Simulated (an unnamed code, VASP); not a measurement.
# Cross-check of Cr2B between VASP and the unnamed code

Aim: how closely do two programs agree when they are given the same cell, functional and k mesh? The two relaxations start from unlike cells of this crystal (the structure described is the unnamed code's start), so only their ends are compared.

Program: the unnamed code. Level of theory: plane waves, with VASP 6.6.1 beside it; PBE with D3(BJ). Results are calculated unless marked as measured.

## 1. Set-up

The structure is tetragonal, space group I4/mcm (No. 140). The conventional cell has a = 5.185 Å, b = 5.185 Å, c = 4.316 Å, α = 90.00°, β = 90.00°, γ = 90.00°. Nearest to Cr lie 4 B at 2.21 Å and 3 Cr at 2.45 to 2.48 Å. Nearest to B lie 2 B at 2.16 Å and 8 Cr at 2.21 Å. Farther neighbours are not listed.

## 2. VASP: relaxation of cell and atoms, PBE with D3(BJ)

The relaxed volume is the usual yardstick between codes: in a stiff, nearly cubic crystal its relative difference is about their pressure difference at one cell divided by the bulk modulus.

Lines of VASP's logs that name or quote its potential files are left out.

INCAR reads:

```
SYSTEM = Cr2B
PREC = Accurate
ENCUT = 500
EDIFF = 1E-07
NELM = 120
ISMEAR = 0
SIGMA = 0.1
LREAL = .FALSE.
ALGO = Normal
GGA = PE
IVDW = 12
NBANDS = 33
LASPH = .TRUE.
LORBIT = 11
LWAVE = .FALSE.
LCHARG = .FALSE.
ISIF = 3
IBRION = 2
NSW = 80
EDIFFG = -0.005
GGA_COMPAT = .FALSE.
NELMIN = 4
KPAR = 2
```

POSCAR reads:

```
Cr2B
1.0
   -2.5449824431      2.5449824431      2.1178100868
    2.5449824431     -2.5449824431      2.1178100868
    2.5449824431      2.5449824431     -2.1178100868
Cr B
4 2
Direct
    0.6654205112      0.1654205112      0.8308410224
    0.1654205112      0.3345794888      0.5000000000
    0.3345794888      0.8345794888      0.1691589776
    0.8345794888      0.6654205112      0.5000000000
    0.2500000000      0.2500000000      0.0000000000
    0.7500000000      0.7500000000      0.0000000000
```

KPOINTS reads:

```
Automatic mesh
0
Gamma
10 10 10
0 0 0
```

The projector-augmented-wave data sets are Cr_pv and B (PBE family, release 64).

Started as:

```
mpirun -np 2 vasp_std
```

Numbers of over 12 decimals in the logs are rounded to 6 here.

The log of the run:

```text
[banner, memory and clock lines left out]
running    2 mpi-ranks, on    1 nodes
 distrk:  each k-point on    1 cores,    2 groups
 distr:  one band on    1 cores,    1 groups

 POSCAR found type information on POSCAR CrB
 POSCAR found :  2 types and       6 ions
 LDA part: xc-table for (Slater+PW92), standard interpolation
 POSCAR, INCAR and KPOINTS ok, starting setup
 FFT: planning ... GRIDC
 FFT: planning ... GRID_SOFT
 FFT: planning ... GRID
 WAVECAR not read
 entering main loop
       N       E                     dE             d eps       ncg     rms          rms(c)
DAV:   1     0.659106498175E+03    0.65911E+03   -0.29810E+04  6740   0.195E+03
DAV:   2    -0.158992830070E+02   -0.67501E+03   -0.66258E+03  6733   0.589E+02
DAV:   3    -0.650680516600E+02   -0.49169E+02   -0.48276E+02  9031   0.160E+02
DAV:   4    -0.662904481691E+02   -0.12224E+01   -0.12152E+01  7975   0.257E+01
DAV:   5    -0.663182959449E+02   -0.27848E-01   -0.27826E-01  9144   0.381E+00    0.375E+01
DAV:   6    -0.554642860987E+02    0.10854E+02   -0.14870E+02  8546   0.876E+01    0.971E+00
DAV:   7    -0.538187733347E+02    0.16455E+01   -0.13156E+01  8071   0.283E+01    0.280E+00
DAV:   8    -0.537624145438E+02    0.56359E-01   -0.44406E-01  8449   0.389E+00    0.111E+00
DAV:   9    -0.537507874375E+02    0.11627E-01   -0.27362E-02  8980   0.115E+00    0.494E-01
DAV:  10    -0.537489546257E+02    0.18328E-02   -0.32014E-03  9265   0.539E-01    0.834E-02
DAV:  11    -0.537489595088E+02   -0.48830E-05   -0.18560E-04  8971   0.147E-01    0.396E-02
DAV:  12    -0.537489525218E+02    0.69869E-05   -0.15567E-05  9807   0.332E-02    0.105E-02
DAV:  13    -0.537489493333E+02    0.31885E-05   -0.46204E-06  9366   0.230E-02    0.255E-03
DAV:  14    -0.537489489103E+02    0.42298E-06   -0.58687E-07  7666   0.520E-03    0.659E-04
DAV:  15    -0.537489491107E+02   -0.20040E-06   -0.27571E-08  4481   0.145E-03    0.379E-04
DAV:  16    -0.537489491293E+02   -0.18532E-07   -0.64479E-09  4112   0.745E-04
   1 F= -.56387544E+02 E0= -.56375037E+02  d E =-.563875E+02
 curvature:   0.00 expect dE= 0.000E+00 dE for cont linesearch  0.000E+00
 trial: gam= 0.00000 g(F)=  0.171E-05 g(S)=  0.412E-04 ort = 0.000E+00 (trialstep = 0.100E+01)
 search vector abs. value=  0.429E-04
 bond charge predicted
       N       E                     dE             d eps       ncg     rms          rms(c)
DAV:   1    -0.537470519467E+02    0.18972E-02   -0.18179E-02  6972   0.155E+00    0.259E-01
DAV:   2    -0.537463560409E+02    0.69591E-03   -0.85329E-03  7722   0.733E-01    0.735E-02
DAV:   3    -0.537462559778E+02    0.10006E-03   -0.67868E-04  7722   0.202E-01    0.267E-02
DAV:   4    -0.537462459017E+02    0.10076E-04   -0.47967E-05  7633   0.361E-02    0.915E-03
DAV:   5    -0.537462446888E+02    0.12129E-05   -0.13914E-05  8752   0.210E-02    0.533E-03
DAV:   6    -0.537462437829E+02    0.90595E-06   -0.33060E-06  8287   0.130E-02    0.112E-03
DAV:   7    -0.537462435561E+02    0.22673E-06   -0.15326E-07  4734   0.278E-03    0.692E-04
DAV:   8    -0.537462434363E+02    0.11987E-06   -0.40802E-08  3664   0.162E-03    0.184E-04
DAV:   9    -0.537462434290E+02    0.72987E-08   -0.12762E-08  3616   0.678E-04
   2 F= -.56387535E+02 E0= -.56375038E+02  d E =0.984821E-05
 trial-energy change:    0.000010  1 .order    0.000012   -0.000043    0.000066
 step:   0.4177(harm=  0.3927)  dis= 0.00004  next Energy=   -56.387554 (dE=-0.910E-05)
 bond charge predicted
       N       E                     dE             d eps       ncg     rms          rms(c)
DAV:   1    -0.537481110475E+02   -0.18676E-02   -0.61746E-03  6951   0.904E-01    0.151E-01
DAV:   2    -0.537478696169E+02    0.24143E-03   -0.29141E-03  7694   0.428E-01    0.430E-02
DAV:   3    -0.537478351657E+02    0.34451E-04   -0.23315E-04  7677   0.118E-01    0.155E-02
DAV:   4    -0.537478322981E+02    0.28676E-05   -0.16416E-05  7557   0.211E-02    0.534E-03
DAV:   5    -0.537478324251E+02   -0.12706E-06   -0.48543E-06  7800   0.124E-02    0.312E-03
DAV:   6    -0.537478325204E+02   -0.95250E-07   -0.11766E-06  7208   0.799E-03    0.638E-04
DAV:   7    -0.537478326557E+02   -0.13528E-06   -0.49654E-08  3569   0.194E-03    0.401E-04
DAV:   8    -0.537478327224E+02   -0.66719E-07   -0.15302E-08  3515   0.117E-03
   3 F= -.56387554E+02 E0= -.56375051E+02  d E =-.918271E-05
 curvature:  -0.20 expect dE=-0.129E-06 dE for cont linesearch -0.278E-07
 trial: gam= 0.00000 g(F)=  0.282E-06 g(S)=  0.377E-06 ort =-0.246E-05 (trialstep = 0.884E+00)
 search vector abs. value=  0.660E-06
 reached required accuracy - stopping structural energy minimisation
```

Hardware: 2 MPI ranks of Intel Xeon at 2.80GHz (Skylake/Cascade Lake), shared host.

OUTCAR, selected parts (step 2):

```text
ion  position               nearest neighbor table
   1  0.665  0.165  0.831-   5 2.17   6 2.17   5 2.17   6 2.17   3 2.38   3 2.44   3 2.44   2 2.69
                             4 2.69   4 2.69   2 2.69   2 2.71   4 2.71   4 2.71   2 2.71
   2  0.165  0.335  0.500-   6 2.17   5 2.17   5 2.17   6 2.17   4 2.38   4 2.44   4 2.44   3 2.69
                             1 2.69   3 2.69   1 2.69   1 2.71   3 2.71   3 2.71   1 2.71
   3  0.335  0.835  0.169-   5 2.17   6 2.17   5 2.17   6 2.17   1 2.38   1 2.44   1 2.44   4 2.69
                             2 2.69   4 2.69   2 2.69   4 2.71   2 2.71   4 2.71   2 2.71
   4  0.835  0.665  0.500-   5 2.17   6 2.17   6 2.17   5 2.17   2 2.38   2 2.44   2 2.44   3 2.69
                             1 2.69   3 2.69   1 2.69   1 2.71   3 2.71   1 2.71   3 2.71
   5  0.250  0.250  0.000-   6 2.12   6 2.12   1 2.17   3 2.17   2 2.17   2 2.17   4 2.17   4 2.17
                             1 2.17   3 2.17
   6  0.750  0.750  0.000-   5 2.12   5 2.12   1 2.17   3 2.17   2 2.17   4 2.17   2 2.17   4 2.17
                             3 2.17   1 2.17

  LATTYP: Found a body centered tetragonal cell.
 ALAT       =     5.0899648862
 C/A-ratio  =     0.8321511579

 Subroutine GETGRP returns: Found 16 space group operations
 (whereof  8 operations were pure point group operations)

The static configuration has the point symmetry C_4h.
 The point group associated with its full space group is D_4h.

 Found    102 irreducible k-points:

   k-points           NKPTS =    102   k-points in BZ     NKDIM =    102   number of bands    NBANDS=     33

   dimension x,y,z NGX =    30 NGY =   30 NGZ =   30
   dimension x,y,z NGXF=    60 NGYF=   60 NGZF=   60

   ENCUT  =  500.0 eV  36.75 Ry    6.06 a.u.   7.61  7.61  7.61*2*pi/ulx,y,z

   NELECT =      54.0000    total number of electrons

 k-points in reciprocal lattice and weights: Automatic mesh
   0.00000000  0.00000000  0.00000000       0.001
   0.10000000  0.00000000 -0.00000000       0.008
   0.20000000  0.00000000 -0.00000000       0.008
   0.30000000  0.00000000  0.00000000       0.008
   0.40000000  0.00000000 -0.00000000       0.008
   0.50000000  0.00000000 -0.00000000       0.004
   0.10000000  0.10000000 -0.00000000       0.008
   0.20000000  0.10000000 -0.00000000       0.016
   0.30000000  0.10000000 -0.00000000       0.016
[...]
-0.40000000 -0.40000000  0.40000000       0.002
   0.50000000  0.50000000  0.50000000       0.001

 Edisp (eV)   -2.64129

 average (electrostatic) potential at core
       1 -65.5946       2 -65.5946       3 -65.5946       4 -65.5946       5 -21.2124
       6 -21.2124

 E-fermi :  11.1404

 k-point     1 :       0.0000    0.0000    0.0000
  band No.  band energies     occupation
    ...
     23       8.5291      2.00000
     24       9.1443      2.00000
     25      10.4156      2.00000
     26      10.7102      2.00000
     27      11.0148      1.92446
     28      11.3882      0.00046
     29      11.3882      0.00046
     30      11.8978      0.00000
     31      12.4532      0.00000
     32      12.4532      0.00000
    ...

 k-point     2 :       0.1000    0.0000   -0.0000
  band No.  band energies     occupation
    ...
     23       8.6124      2.00000
     24       9.2997      2.00000
     25      10.3544      2.00000
     26      10.6104      2.00000
     27      10.9872      1.96982
     28      11.3645      0.00153
     29      11.4433      0.00002
     30      12.0441      0.00000
     31      12.4132      0.00000
     32      12.4483      0.00000
    ...

 k-point     3 :       0.2000    0.0000   -0.0000
  band No.  band energies     occupation
    ...
     23       8.7237      2.00000
     24       9.5835      2.00000
     25      10.1509      2.00000
     26      10.3515      2.00000
     27      10.8924      1.99955
     28      11.4649      0.00000
     29      11.6219      0.00000
     30      12.2527      0.00000
     31      12.3539      0.00000
     32      12.4743      0.00000
    ...

 Edisp (eV)   -2.63972

  Total       0.00193     0.00193     0.00628     0.00000    -0.00000     0.00000
  in kB       0.05626     0.05626     0.18358     0.00000    -0.00000     0.00000
  external pressure =        0.10 kB  Pullay stress =        0.00 kB

  energy-cutoff  :      500.00
  volume of cell :       54.84
      direct lattice vectors                 reciprocal lattice vectors
    -2.544607133  2.544607133  2.117556833     0.000000000  0.196493987  0.236121171
     2.544607133 -2.544607133  2.117556833     0.196493987  0.000000000  0.236121171
     2.544607133  2.544607133 -2.117556833     0.196493987  0.196493987  0.000000000

 POSITION                                       TOTAL-FORCE (eV/Angst)
 -----------------------------------------------------------------------------------
      0.84190      3.38651     -0.00000         0.000855      0.000855      0.000000
      1.70270      0.84190      0.00000        -0.000855      0.000855     -0.000000
      1.70270     -0.84190      2.11756        -0.000855     -0.000855     -0.000000
      0.84190      1.70270      2.11756         0.000855     -0.000855     -0.000000
      0.00000      0.00000      1.05878        -0.000000     -0.000000      0.000000
      0.00000      0.00000      3.17634        -0.000000     -0.000000      0.000000
 -----------------------------------------------------------------------------------
    total drift:                                0.000000     -0.000000      0.000000

  FREE ENERGIE OF THE ION-ELECTRON SYSTEM (eV)
  ---------------------------------------------------
  free  energy   TOTEN  =       -56.3875536387 eV

  energy  without entropy=      -56.3625478055  energy(sigma->0) =      -56.37505072

 reached required accuracy - stopping structural energy minimisation

 total charge
# of ion       s       p       d       tot
------------------------------------------
    1        0.413   6.474   4.297  11.185
    2        0.413   6.474   4.297  11.185
    3        0.413   6.474   4.297  11.185
    4        0.413   6.474   4.297  11.185
    5        0.712   1.216   0.000   1.927
    6        0.712   1.216   0.000   1.927
--------------------------------------------------
tot          3.076  28.329  17.189  48.595

[... 3 further parts left out ...]
```

CONTCAR:

```
Cr2B
   1.00000000000000
    -2.5446071326227244    2.5446071326227244    2.1175568331974550
     2.5446071326227244   -2.5446071326227244    2.1175568331974550
     2.5446071326227244    2.5446071326227244   -2.1175568331974550
  Cr              B
     4     2
Direct
     0.6654288295423509    0.1654288295423510    0.8308576590847091
     0.1654288295423510    0.3345711704576490    0.5000000000000000
     0.3345711704576490    0.8345711704576491    0.1691423409152909
     0.8345711704576491    0.6654288295423509    0.5000000000000000
     0.2500000000000000    0.2500000000000000    0.0000000000000000
     0.7500000000000000    0.7500000000000000    0.0000000000000000
```

This run has no spin polarisation, so a moment on Cr, if there is one, isn't seen. Dispersion corrections of this kind ignore metallic screening and tend to overbind metals.

[end of part 1 of 2]

[Lines on the potential files, build, host, timing and source positions are cut from VASP's logs without a mark.]

[Logs are printed without paths, hosts, clocks, repeated set-up lines and the standing remarks that a program may print on its own settings, such as how far it seeks lower states.]

[Hosts, paths, dates, database ids (printed as entryN), source tags and the programs' standing remarks are cut or masked in the printed files.]

[VASP runs that did not converge can be left out without a line of their own.]
